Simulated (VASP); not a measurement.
# BeAu (P-6m2) in VASP: notebook, part 2 of 2

VASP 6.6.1. The steps go on from the part before.

**3. Relaxation of cell and atoms, PBE**

This run uses another cell than the first one, of 13.99 Å³/atom.

INCAR reads:

```
SYSTEM = BeAu
ALGO = Normal
EDIFF = 1E-6
EDIFFG = -0.01
ENCUT = 600
GGA = PE
IBRION = 2
ISIF = 3
ISMEAR = 0
LASPH = .True.
LCHARG = .False.
LREAL = .False.
LWAVE = .False.
NELM = 100
NSW = 100
PREC = Accurate
SIGMA = 0.1
```

KPOINTS reads:

```
k-points
0
Gamma
  18 18 18
  0 0 0
```

POSCAR reads:

```
BeAu
1.0
    3.2465092328      0.0000000000      0.0000000000
   -1.6232546164      2.8115594693      0.0000000000
    0.0000000000      0.0000000000      3.0657436102
Be Au
1 1
Direct
    0.6666666667      0.3333333333      0.0000000000
    0.0000000000      0.0000000000      0.5000000000
```

Potentials or basis: VASP PAW PBE potentials, release 64 (Be, Au).

Command:

```sh
$ cat potpaw_PBE.64/Be/POTCAR potpaw_PBE.64/Au/POTCAR > POTCAR
$ mpirun -np 1 vasp_std > vasp.out
```

OUTCAR:

```text
SYSTEM = BeAu
   EDIFF = 1E-6
   EDIFFG = -0.01
   ENCUT = 600
   GGA = PE
   IBRION = 2
   ISIF = 3
   ISMEAR = 0
   LASPH = .True.
   LREAL = .False.
   NELM = 100
   NSW = 100
   PREC = Accurate

 ion  position               nearest neighbor table
   1  0.667  0.333  0.000-   2 2.42   2 2.42   2 2.42   2 2.42   2 2.42   2 2.42
   2  0.000  0.000  0.500-   1 2.42   1 2.42   1 2.42   1 2.42   1 2.42   1 2.42

  LATTYP: Found a hexagonal cell.
 ALAT       =     3.2465092328
 C/A-ratio  =     0.9443200035

  Lattice vectors:

 A1 = (   3.2465092328,   0.0000000000,   0.0000000000)
 A2 = (  -1.6232546164,   2.8115594693,   0.0000000000)
 A3 = (   0.0000000000,   0.0000000000,   3.0657436102)

Analysis of symmetry for initial positions (statically):
=====================================================================
 Subroutine PRICEL returns:
 Original cell was already a primitive cell.

 Routine SETGRP: Setting up the symmetry group for a
 hexagonal supercell.

 Subroutine GETGRP returns: Found 12 space group operations
 (whereof 12 operations were pure point group operations)
 out of a pool of 24 trial point group operations.

The static configuration has the point symmetry D_3h.

Analysis of symmetry for dynamics (positions and initial velocities):
=====================================================================
 Subroutine PRICEL returns:
 Original cell was already a primitive cell.

 Routine SETGRP: Setting up the symmetry group for a
 hexagonal supercell.

 Subroutine GETGRP returns: Found 12 space group operations
 (whereof 12 operations were pure point group operations)
 out of a pool of 24 trial point group operations.

The dynamic configuration has the point symmetry D_3h.

 Subroutine INISYM returns: Found 12 space group operations
 (whereof 12 operations are pure point group operations),
 and found     1 'primitive' translations

----------------------------------------------------------------------------------------

[... 147 lines left out ...]
  Direction    XX          YY          ZZ          XY          YZ          ZX
  --------------------------------------------------------------------------------------
  -------------------------------------------------------------------------------------
  Total        0.0720694      0.0720694     -0.1486660      0.0000000      0.0000000     -0.0000000
  in kB        4.1263100      4.1263100     -8.5118191      0.0000000      0.0000000     -0.0000000
  external PRESSURE =      -0.0863997 kB  Pullay stress =       0.0000000 kB
[... 89 lines left out ...]
  FREE ENERGIE OF THE ION-ELECTRON SYSTEM (eV)
  ---------------------------------------------------
  free  energy   TOTEN  =        -7.0797862282 eV

  energy  without entropy=       -7.0764863076  energy(sigma->0) =       -7.07813627

[... ionic steps 4 to 10 ...]

--------------------------------------- Ionic step       11  -------------------------------------------

 number of electron      13.0000000 magnetization

------------------------ aborting loop because EDIFF is reached ----------------------------------------
[... 67 lines left out ...]
--------------------------------------- Ionic step       13  -------------------------------------------

 number of electron      13.0000000 magnetization

 Free energy of the ion-electron system (eV)
  ---------------------------------------------------
  ext. energy  EPLUGINS =         0.00000000
  ---------------------------------------------------
  free energy    TOTEN  =        -7.08507258 eV

  energy without entropy =       -7.08226735  energy(sigma->0) =       -7.08366997

 E-fermi :   7.6450     XC(G=0): -11.3506

 val. band max:        7.6373838457   @ k =   0.3889   0.1667   0.4444
 cond. band min:       7.6505538447   @ k =   0.2778   0.1111   0.0000
 fundamental gap:      0.0131699990
 Fermi energy:         7.6450258835

 k-point     1 :       0.0000    0.0000    0.0000
  band No.  band energies     occupation
      1      -2.3209      2.00000
      2       1.1197      2.00000
      3       2.0800      2.00000
      4       2.0800      2.00000
      5       3.6320      2.00000
      6       3.6320      2.00000
      7      12.6019      0.00000
      8      13.6765      0.00000
      9      13.6765      0.00000
     10      17.2753      0.00000
[... 287 lines left out ...]
 k-point    24 :       0.3889    0.1111    0.0000
  band No.  band energies     occupation
      1      -0.0855      2.00000
      2       1.1939      2.00000
      3       2.7249      2.00000
      4       2.8420      2.00000
      5       3.4314      2.00000
      6       4.0310      2.00000
      7       5.5867      2.00000
      8       9.1566      0.00000
      9      16.0291      0.00000
     10      17.9839      0.00000

 [... further k-points ...]

------------------------ aborting loop because EDIFF is reached ----------------------------------------

  FORCE on cell =-STRESS in cart. coord.  units (eV):
  Direction    XX          YY          ZZ          XY          YZ          ZX
  --------------------------------------------------------------------------------------
  -------------------------------------------------------------------------------------
  Total        0.0145779      0.0145779      0.0098721      0.0000000     -0.0000000     -0.0000000
  in kB        0.8249439      0.8249439      0.5586454      0.0000000     -0.0000000     -0.0000000
  external PRESSURE =       0.7361777 kB  Pullay stress =       0.0000000 kB
[... 17 lines left out ...]
  FREE ENERGIE OF THE ION-ELECTRON SYSTEM (eV)
  ---------------------------------------------------
  free  energy   TOTEN  =        -7.0850725791 eV

  energy  without entropy=       -7.0822673540  energy(sigma->0) =       -7.08366997

 reached required accuracy - stopping structural energy minimisation
```

CONTCAR:

```text
BeAu
   1.00000000000000
     3.3433091745513352   -0.0000000000000000   -0.0000000000000001
    -1.6716545872756676    2.8953906779482295    0.0000000000000000
     0.0000000000000000    0.0000000000000001    2.9248152674029417
  Be              Au
     1     1
Direct
     0.6666666667000030    0.3333333332999970    0.0000000000000000
     1.0000000000000000    0.0000000000000000    0.5000000000000000

  0.00000000E+00  0.00000000E+00  0.00000000E+00
  0.00000000E+00  0.00000000E+00  0.00000000E+00
```

It took 5.3 min on 1 thread of Intel Xeon Platinum 8559C (Emerald Rapids), shared host; peak memory 0.3 GiB.

Results:

| Property | Result |
| --- | --- |
| Free energy | -7.0851 eV |
| Relaxed volume | 14.16 Å³/atom |
| Relaxed cell | a = 3.343 Å, b = 3.343 Å, c = 2.925 Å, α = 90.00°, β = 90.00°, γ = 120.00° |
| Space group after relaxing (to 0.1 Å) | P-6m2 (No. 187) |
| Energy gained by relaxing | 3.9 meV/atom |
| Ionic steps | 13 |
| Pressure after relaxing | 0.1 GPa |
| Band gap on the k mesh | zero (an odd number of electrons rules out a gap without spin polarisation) |

Step by step:
| step | energy change (eV) | largest force (eV/Å) | pressure (GPa) | volume (Å³) |
| --- | --- | --- | --- | --- |
| 1 | 0.0000 | 0.0000 | -0.01 | 27.98 |
| 2 | -0.0008 | 0.0000 | 0.10 | 27.98 |
| 3 | -0.0026 | 0.0000 | 0.49 | 27.97 |
| 4 | -0.0055 | 0.0000 | 1.31 | 27.93 |
| 5 | 0.0062 | 0.0000 | 3.71 | 27.78 |
| 6 | -0.0057 | 0.0000 | 1.54 | 27.91 |
| 7 | -0.0061 | 0.0000 | 1.40 | 27.95 |
| 8 | -0.0068 | 0.0000 | 1.13 | 28.04 |
| 9 | -0.0075 | 0.0000 | 0.59 | 28.23 |
| 10 | -0.0075 | 0.0000 | 0.55 | 28.24 |
| 11 | -0.0077 | 0.0000 | 0.44 | 28.26 |
| 12 | -0.0078 | 0.0000 | 0.10 | 28.31 |
| 13 | -0.0078 | 0.0000 | 0.07 | 28.31 |

Final structure:
```yaml
crystal:
  lattice:
    - [3.34331, 0.00000, 0.00000]
    - [-1.67165, 2.89539, 0.00000]
    - [0.00000, 0.00000, 2.92482]
  atoms:
    - { symbol: Be, position: [0.66667, 0.33333, 0.00000] }
    - { symbol: Au, position: [0.00000, 0.00000, 0.50000] }
```

Caveat: spin-orbit coupling is left out, which moves the levels of the heavy elements.

The gap in the log of VASP goes by the Fermi energy; the results here count the filled bands.